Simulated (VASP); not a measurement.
# YS: energy along a vibration (SMASS = -2)

YS, R3m (no. 160), 2 atoms in the cell. PBEsol, energy along a line of displacements; PAW potentials Y_sv, S (PBE set).

Mode: optical mode at Gamma along [111]; Step along the mode (Å): 0.01.

## Input

INCAR:
```
GGA = PS
PREC = Accurate
ENCUT = 390
EDIFF = 1E-8
ALGO = Normal
LREAL = False
LASPH = True
ISMEAR = 1
SIGMA = 0.1
ISYM = 0
LWAVE = False
LCHARG = False
IBRION = 0
SMASS = -2
POTIM = 1
NSW = 9
NELMIN = 4
KPAR = 2
```

KPOINTS:
```
Automatic mesh
0
Gamma
  12 12 12
  0 0 0
```

POSCAR:
```
YS
1.0
    0.0000000000      2.7436500000      2.7436500000
    2.7436500000      0.0000000000      2.7436500000
    2.7436500000      2.7436500000      0.0000000000
Y S
1 1
Direct
    0.4988845723      0.4988845723      0.4988845723
    0.0030932014      0.0030932014      0.0030932014

    0.0015301716   0.0015301716   0.0015301716
   -0.0042433311  -0.0042433311  -0.0042433311
```

Commands:
```
cat potpaw_PBE.64/Y_sv/POTCAR potpaw_PBE.64/S/POTCAR > POTCAR
mpirun -np 2 vasp_std > vasp.out
```

## Result

- Harmonic frequency (THz, negative if unstable): 8.76
- Force constant (eV/Å²): 7.40
- Cubic term (eV/Å³): 0.0
- Quartic term (eV/Å⁴): -1

Energy along the mode:

| Displacement (Å) | Energy (meV) |
|---|---|
| -0.040 | 5.916 |
| -0.030 | 3.328 |
| -0.020 | 1.479 |
| -0.010 | 0.370 |
| 0.000 | 0.000 |
| 0.010 | 0.370 |
| 0.020 | 1.479 |
| 0.030 | 3.328 |
| 0.040 | 5.916 |

OSZICAR:
```
N       E                     dE             d eps       ncg     rms          rms(c)
DAV:   1     0.496801864692E+02    0.49680E+02   -0.70236E+03 20896   0.103E+03
DAV:   2    -0.125833135247E+02   -0.62263E+02   -0.59374E+02 27160   0.219E+02
DAV:   3    -0.161361932442E+02   -0.35529E+01   -0.35168E+01 33220   0.422E+01
DAV:   4    -0.162244133385E+02   -0.88220E-01   -0.87969E-01 28808   0.590E+00
DAV:   5    -0.162267940024E+02   -0.23807E-02   -0.23731E-02 28872   0.759E-01    0.269E+01
DAV:   6    -0.155330780658E+02    0.69372E+00   -0.16645E+00 24576   0.821E+00    0.195E+01
DAV:   7    -0.154834192100E+02    0.49659E-01   -0.71288E-01 32640   0.554E+00    0.615E+00
DAV:   8    -0.154705592647E+02    0.12860E-01   -0.13166E-01 24624   0.249E+00    0.565E-01
DAV:   9    -0.154697718976E+02    0.78737E-03   -0.95148E-03 26348   0.676E-01    0.210E-01
DAV:  10    -0.154697411775E+02    0.30720E-04   -0.36304E-04 29864   0.177E-01    0.120E-01
DAV:  11    -0.154697406363E+02    0.54118E-06   -0.16446E-04 26412   0.980E-02    0.747E-02
DAV:  12    -0.154697369343E+02    0.37020E-05   -0.14967E-05 25184   0.327E-02    0.273E-02
[... left out ...]
      7 T=   945. E= -.15352050E+02 F= -.15474173E+02 E0= -.15474458E+02  EK= 0.12212E+00 SP= 0.00E+00 SK= 0.00E+00
      8 T=   945. E= -.15350201E+02 F= -.15472324E+02 E0= -.15472600E+02  EK= 0.12212E+00 SP= 0.00E+00 SK= 0.00E+00
[... last step whole ...]
       N       E                     dE             d eps       ncg     rms          rms(c)
DAV:   1    -0.154697359760E+02    0.25885E-02   -0.16532E-03 26132   0.101E+00    0.393E-04
DAV:   2    -0.154697365479E+02   -0.57192E-06   -0.93806E-06 24028   0.806E-03    0.356E-04
DAV:   3    -0.154697365860E+02   -0.38081E-07   -0.38282E-07 16828   0.962E-04    0.229E-04
DAV:   4    -0.154697365865E+02   -0.46589E-09   -0.32015E-09 13780   0.184E-04
      9 T=   945. E= -.15347613E+02 F= -.15469737E+02 E0= -.15470001E+02  EK= 0.12212E+00 SP= 0.00E+00 SK= 0.00E+00
```

Limits: NELMIN = 4 forces that many electronic steps, so a loose EDIFF looks better here than it is.

VASP 6.6.1 took 625 s on 2 cores (Intel Xeon Platinum 8375C @ 2.90GHz (Ice Lake)), a shared host.
